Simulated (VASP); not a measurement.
# CrTe2 (P-3m1) in VASP: single point with PBEsol+D4

Aim: the single point of CrTe2 with PBEsol+D4.

Program: VASP 6.6.1. These are calculated values, not measurements. Logs are shortened: lines on timing, memory, paths and dates and some standing lists are left out, and cuts for length are marked.

**1. The cell of the first run**

The structure is trigonal, space group P-3m1 (No. 164). Conventional cell: a = 3.822 Å, b = 3.822 Å, c = 6.335 Å, α = 90.00°, β = 90.00°, γ = 120.00°. Cr (site symmetry -3m) has 6 Te at 2.69 Å within 3.5 Å. Within 3.5 Å of Te (site symmetry 3m) lie 3 Cr at 2.69 Å.

**2. Single point, PBEsol+D4, collinear spin, ferromagnetic start**

Input file INCAR:

```
  PREC = Accurate
  ENCUT = 500
  EDIFF = 1E-6
  ISMEAR = -1
  SIGMA = 0.15
  LREAL = False
  LASPH = True
  NELM = 200
  ALGO = Normal
  ISIF = 2
  LWAVE = False
  LCHARG = False
  ISPIN = 2
  MAGMOM = 3 0 0
  LORBIT = 11
  LMAXMIX = 4
  GGA = PS
  IVDW = 13
  NBANDS = 23
  GGA_COMPAT = False
```

Input file KPOINTS:

```
regular mesh
0
Gamma
  9 9 5
```

Input file POSCAR:

```
CrTe2
1.0
    3.8216670569      0.0000000000      0.0000000000
   -1.9108335285      3.3096607561      0.0000000000
    0.0000000000      0.0000000000      6.3352318814
Cr Te
1 2
Direct
    0.0000000000      0.0000000000      0.5000000000
    0.3333333333      0.6666666667      0.2584779082
    0.6666666667      0.3333333333      0.7415220918
```

Potentials or basis: VASP PAW PBE potentials, release 64 (Cr_pv, Te).

Launch:

```bash
cat potpaw_PBE.64/Cr_pv/POTCAR potpaw_PBE.64/Te/POTCAR > POTCAR
mpirun -np 1 vasp_std > vasp.out
```

OUTCAR:

```text
PREC = Accurate
   ENCUT = 500
   EDIFF = 1E-6
   ISMEAR = -1
   LREAL = False
   LASPH = True
   NELM = 200
   ISIF = 2
   ISPIN = 2
   LORBIT = 11
   GGA = PS
   IVDW = 13

 ion  position               nearest neighbor table
   1  0.000  0.000  0.500-   2 2.69   3 2.69   3 2.69   2 2.69   3 2.69   2 2.69
   2  0.333  0.667  0.258-   1 2.69   1 2.69   1 2.69
   3  0.667  0.333  0.742-   1 2.69   1 2.69   1 2.69

  LATTYP: Found a hexagonal cell.
 ALAT       =     3.8216670569
 C/A-ratio  =     1.6577142349

  Lattice vectors:

 A1 = (   3.8216670569,   0.0000000000,   0.0000000000)
 A2 = (  -1.9108335285,   3.3096607561,   0.0000000000)
 A3 = (   0.0000000000,   0.0000000000,   6.3352318814)

Analysis of symmetry for initial positions (statically):
=====================================================================
 Subroutine PRICEL returns:
 Original cell was already a primitive cell.

 Routine SETGRP: Setting up the symmetry group for a
 hexagonal supercell.

 Subroutine GETGRP returns: Found 12 space group operations
 (whereof 12 operations were pure point group operations)
 out of a pool of 24 trial point group operations.

The static configuration has the point symmetry D_3d.

Analysis of symmetry for dynamics (positions and initial velocities):
=====================================================================
 Subroutine PRICEL returns:
 Original cell was already a primitive cell.

 Routine SETGRP: Setting up the symmetry group for a
 hexagonal supercell.

 Subroutine GETGRP returns: Found 12 space group operations
 (whereof 12 operations were pure point group operations)
 out of a pool of 24 trial point group operations.

The dynamic configuration has the point symmetry D_3d.

Analysis of structural, dynamic, and magnetic symmetry:
=====================================================================
 Subroutine PRICEL returns:
 Original cell was already a primitive cell.

 Routine SETGRP: Setting up the symmetry group for a
 hexagonal supercell.

 Subroutine GETGRP returns: Found 12 space group operations
 (whereof 12 operations were pure point group operations)
 out of a pool of 24 trial point group operations.

The overall configuration has the point symmetry D_3d.

 Subroutine INISYM returns: Found 12 space group operations
 (whereof 12 operations are pure point group operations),
 and found     1 'primitive' translations

----------------------------------------------------------------------------------------

                                     Primitive cell

  volume of cell :      80.1307

  direct lattice vectors                    reciprocal lattice vectors
     3.821667057  0.000000000  0.000000000     0.261665913  0.151072885  0.000000000
    -1.910833528  3.309660756  0.000000000     0.000000000  0.302145771  0.000000000
     0.000000000  0.000000000  6.335231881     0.000000000  0.000000000  0.157847419

  length of vectors
     3.821667057  3.821667057  6.335231881     0.302145771  0.302145771  0.157847419

  position of ions in fractional coordinates (direct lattice)
     0.000000000  0.000000000  0.500000000
     0.333333333  0.666666667  0.258477908
     0.666666667  0.333333333  0.741522092

  ion indices of the primitive-cell ions
   primitive index   ion index
                 1           1
                 2           2
                 3           3

----------------------------------------------------------------------------------------

 KPOINTS: regular mesh

Automatic generation of k-mesh.
 Grid dimensions read from file:
 generate k-points for:    9    9    5

 Generating k-lattice:

  Cartesian coordinates                     Fractional coordinates (reciprocal lattice)
     0.029073990  0.016785876  0.000000000     0.111111111  0.000000000  0.000000000
     0.000000000  0.033571752  0.000000000     0.000000000  0.111111111  0.000000000
     0.000000000  0.000000000  0.031569484     0.000000000  0.000000000  0.200000000

  Length of vectors
     0.033571752  0.033571752  0.031569484

  Shift w.r.t. Gamma in fractional coordinates (k-lattice)
     0.000000000  0.000000000  0.000000000

 Subroutine IBZKPT returns following result:
 ===========================================

 Found     50 irreducible k-points:

 Following reciprocal coordinates:
            Coordinates               Weight
  0.000000  0.000000  0.000000      1.000000
  0.111111  0.000000  0.000000      6.000000
  0.222222  0.000000  0.000000      6.000000
  0.333333  0.000000  0.000000      6.000000
  0.444444  0.000000  0.000000      6.000000
  0.111111  0.111111  0.000000      6.000000
[... 16 lines left out ...]
  0.222222  0.111111  0.200000     12.000000
 -0.111111  0.333333  0.200000     12.000000
 [... further k-points ...]
   k-points           NKPTS =     50   k-points in BZ     NKDIM =     50   number of bands    NBANDS=     23
   number of dos      NEDOS =    301   number of ions     NIONS =      3
   total plane-waves  NPLWV =  37632
   dimension x,y,z NGX =    28 NGY =   28 NGZ =   48
   dimension x,y,z NGXF=    56 NGYF=   56 NGZF=   96
   ions per type =               1   2
   NGX,Y,Z   is equivalent  to a cutoff of  12.18, 12.18, 12.60 a.u.
   NGXF,Y,Z  is equivalent  to a cutoff of  24.36, 24.36, 25.19 a.u.
 SYSTEM =  unknown system
   PREC   = accura    normal or accurate (medium, high low for compatibility)
   ISTART =      0    job   : 0-new  1-cont  2-samecut
   ICHARG =      2    charge: 1-file 2-atom 10-const
   ISPIN  =      2    spin polarized calculation?
   LNONCOLLINEAR =      F non collinear calculations
   LSORBIT =      F    spin-orbit coupling
   LASPH  =      T    aspherical Exc in radial PAW
   ENCUT  =  500.0 eV  36.75 Ry    6.06 a.u.   6.97  6.97 11.55*2*pi/ulx,y,z
   NELM   =    200;   NELMIN=  2; NELMDL= -5     # of ELM steps
   EDIFF  = 0.1E-05   stopping-criterion for ELM
   LREAL  =      F    real-space projection
   EDIFFG = 0.1E-04   stopping-criterion for IOM
   NSW    =      0    number of steps for IOM
   IBRION =     -1    ionic relax: 0-MD 1-quasi-New 2-CG
   NFREE  =      0    steps in history (QN), initial steepest desc. (CG)
   ISIF   =      2    stress and relaxation
   ISYM   =      2    0-nonsym 1-usesym 2-fastsym
   POTIM  = 0.5000    time-step for ionic-motion
   TEBEG  =    0.0;   TEEND  =   0.0 temperature during run
   PSTRESS=    0.0 pullay stress
   NELECT =      24.0000    total number of electrons
   NUPDOWN=      -1.0000    fix difference up-down
   EMIN   =  10.00;   EMAX   =-10.00  energy-range for DOS
   EFERMI =   0.00;   METHOD = LEGACY
   ISMEAR =    -1;   SIGMA  =   0.15  broadening in eV -4-tet -1-fermi 0-gaus
   EFERMI_NEDOS =   21; number of points for ismear=-14 and -15
   IALGO  =     38    algorithm
   IMIX   =      4    mixing-type and parameters
     AMIX     =   0.40;   BMIX     =  1.00
     AMIX_MAG =   1.60;   BMIX_MAG =  1.00
  volume/ion in A,a.u.               =      26.71       180.25
  Fermi-wavevector in a.u.,A,eV,Ry     =   1.095332  2.069877 16.323609  1.199751
  Thomas-Fermi vector in A             =   2.231653
   LORBIT       =     11    0 simple, 1 ext, 2 COOP (PROOUT), +10 PAW based schemes
   GGA     = PS    functional components
   LHFCALC =     F    Hartree Fock is set to
   AEXX    =    0.0000 exact exchange contribution
   IVDW    =    13    specifies the selected vdW correction
   LEPSILON=     F    determine dielectric tensor
   LRPA    =     F    only Hartree local field effects (RPA)
 spin polarized calculation
  energy-cutoff  :      500.00
  volume of cell :       80.13
 maximum number of plane-waves:      2053
   NGX = 13   NGY = 13   NGZ = 23

 number of electron      24.0000001 magnetization       2.4384909

 Free energy of the ion-electron system (eV)
  ---------------------------------------------------
  ext. energy  EPLUGINS =         0.00000000
  ---------------------------------------------------
  free energy    TOTEN  =       -17.74223337 eV

  energy without entropy =      -17.61885581  energy(sigma->0) =      -17.68054459

 E-fermi :   6.0285     XC(G=0):  -9.8918

 val. band max:        6.0135915439   @ k =   0.1111   0.0000   0.2000
 cond. band min:       6.0481669862   @ k =   0.1111   0.1111   0.0000
 fundamental gap:      0.0345754424
 Fermi energy:         6.0284598493

 spin component 1

 k-point     1 :       0.0000    0.0000    0.0000
  band No.  band energies     occupation
      1     -37.6797      1.00000
      2     -37.6797      1.00000
      3     -37.6797      1.00000
      4      -6.3538      1.00000
      5      -4.5754      1.00000
      6       0.9850      1.00000
[... 15 lines left out ...]
     22      14.8268      0.00000
     23      16.0881      0.00000

 k-point     2 :       0.1111    0.0000    0.0000
  band No.  band energies     occupation
      1     -37.6808      1.00000
      2     -37.6799      1.00000
      3     -37.6794      1.00000
      4      -6.2193      1.00000
      5      -4.5137      1.00000
      6       1.1414      1.00000
[... 15 lines left out ...]
     22      14.7391      0.00000
     23      14.9731      0.00000

 k-point     3 :       0.2222    0.0000    0.0000
  band No.  band energies     occupation
      1     -37.6838      1.00000
      2     -37.6806      1.00000
      3     -37.6788      1.00000
      4      -5.8354      1.00000
      5      -4.3582      1.00000
      6       1.5911      1.00000
[... 15 lines left out ...]
     22      14.4538      0.00000
     23      14.5644      0.00000
[... 495 lines left out ...]
 k-point    23 :       0.2222    0.1111    0.2000
  band No.  band energies     occupation
      1     -37.6857      1.00000
      2     -37.6815      1.00000
      3     -37.6783      1.00000
      4      -5.4161      1.00000
      5      -4.3539      1.00000
      6       1.9129      1.00000
[... 15 lines left out ...]
     22      14.4317      0.00000
     23      15.8227      0.00000

 k-point    24 :      -0.1111    0.3333    0.2000
  band No.  band energies     occupation
      1     -37.6857      1.00000
      2     -37.6815      1.00000
      3     -37.6783      1.00000
      4      -5.4061      1.00000
      5      -4.3730      1.00000
      6       2.0342      1.00000
[... 15 lines left out ...]
     22      14.4682      0.00000
     23      15.3667      0.00000

 [... further k-points ...]

 spin component 2

 k-point     1 :       0.0000    0.0000    0.0000
  band No.  band energies     occupation
      1     -35.0281      1.00000
      2     -34.9905      1.00000
      3     -34.9905      1.00000
      4      -6.3936      1.00000
      5      -4.7043      1.00000
      6       1.1643      1.00000
[... 15 lines left out ...]
     22      16.0135      0.00000
     23      16.4439      0.00000

 k-point     2 :       0.1111    0.0000    0.0000
  band No.  band energies     occupation
      1     -35.0278      1.00000
      2     -34.9920      1.00000
      3     -34.9909      1.00000
      4      -6.2628      1.00000
      5      -4.6408      1.00000
      6       1.3195      1.00000
[... 15 lines left out ...]
     22      15.2810      0.00000
     23      15.6380      0.00000

 k-point     3 :       0.2222    0.0000    0.0000
  band No.  band energies     occupation
      1     -35.0270      1.00000
      2     -34.9956      1.00000
      3     -34.9917      1.00000
      4      -5.8901      1.00000
      5      -4.4803      1.00000
      6       1.7678      1.00000
[... 15 lines left out ...]
     22      14.9299      0.00000
     23      16.0248      0.00000
[... 495 lines left out ...]
 k-point    23 :       0.2222    0.1111    0.2000
  band No.  band energies     occupation
      1     -35.0264      1.00000
      2     -34.9980      1.00000
      3     -34.9928      1.00000
      4      -5.4812      1.00000
      5      -4.4712      1.00000
      6       2.1365      1.00000
[... 15 lines left out ...]
     22      15.9883      0.00000
     23      16.0382      0.00000

 k-point    24 :      -0.1111    0.3333    0.2000
  band No.  band energies     occupation
      1     -35.0264      1.00000
      2     -34.9980      1.00000
      3     -34.9928      1.00000
      4      -5.4720      1.00000
      5      -4.4878      1.00000
      6       2.2080      1.00000
[... 15 lines left out ...]
     22      15.6487      0.00000
     23      16.0175      0.00000

 [... further k-points ...]

------------------------ aborting loop because EDIFF is reached ----------------------------------------

  DFT-D4 for vdW energy calculation

  Edisp (eV):   -0.86686

  FORCE on cell =-STRESS in cart. coord.  units (eV):
  Direction    XX          YY          ZZ          XY          YZ          ZX
  --------------------------------------------------------------------------------------
  -------------------------------------------------------------------------------------
  Total      -2.07858    -2.07858    -2.07079     0.00000     0.00000    -0.00000
  in kB     -41.56024   -41.56024   -41.40453     0.00000     0.00000    -0.00000
  external pressure =      -41.51 kB  Pullay stress =        0.00 kB

 VOLUME and BASIS-vectors are now :
 -----------------------------------------------------------------------------
  energy-cutoff  :      500.00
  volume of cell :       80.13
      direct lattice vectors                 reciprocal lattice vectors
     3.821667057  0.000000000  0.000000000     0.261665913  0.151072885  0.000000000
    -1.910833528  3.309660756  0.000000000     0.000000000  0.302145771  0.000000000
     0.000000000  0.000000000  6.335231881     0.000000000  0.000000000  0.157847419

 POSITION                                       TOTAL-FORCE (eV/Angst)
 -----------------------------------------------------------------------------------
      0.00000      0.00000      3.16762         0.000000      0.000000      0.000000
     -0.00000      2.20644      1.63752        -0.000000      0.000000     -0.015547
      1.91083      1.10322      4.69771         0.000000     -0.000000      0.015547
 -----------------------------------------------------------------------------------
    total drift:                               -0.000000      0.000000      0.000000

  FREE ENERGIE OF THE ION-ELECTRON SYSTEM (eV)
  ---------------------------------------------------
  free  energy   TOTEN  =       -18.6090947601 eV

  energy  without entropy=      -18.4857171975  energy(sigma->0) =      -18.54740598

 total charge

# of ion       s       p       d       tot
------------------------------------------
    1        0.285   6.246   4.149  10.679
    2        1.386   1.948   0.039   3.373
    3        1.386   1.948   0.039   3.373
--------------------------------------------------
tot          3.056  10.141   4.228  17.425

 magnetization (x)

# of ion       s       p       d       tot
------------------------------------------
    1        0.039   0.025   2.640   2.704
    2       -0.004  -0.162   0.007  -0.159
    3       -0.004  -0.162   0.007  -0.159
--------------------------------------------------
tot          0.031  -0.299   2.654   2.386
```

It took 4.7 min on 1 thread of Intel Xeon 8259CL, shared host; peak memory 0.3 GiB.

Results:

| Item | Value |
| --- | --- |
| Free energy | -18.6091 eV |
| Pressure | -4.2 GPa |
| Largest force | 0.016 eV/Å |
| Net moment | 2.44 μB per cell |
| Site moments | Cr +2.70; Te -0.16 μB |
| Valence electrons inside the program's atomic spheres | Cr 10.68; Te 3.37 |
| Dispersion energy per atom | -0.289 eV |

Forces in eV/Å, atoms in the order of the input:
```
Cr   0.000  0.000  0.000
Te   0.000  0.000 -0.016
Te   0.000  0.000  0.016
```

Caveat: the cell stands under tension; an empty level that is flat over the whole mesh can mark a ghost state of the potentials, or a narrow d or f band; the PAW data sets were made with another functional, which shifts forces and pressure a little; spin-orbit coupling is left out, which moves the levels of the heavy elements; a cell with one magnetic atom can't hold antiferromagnetic order, which such compounds often take.
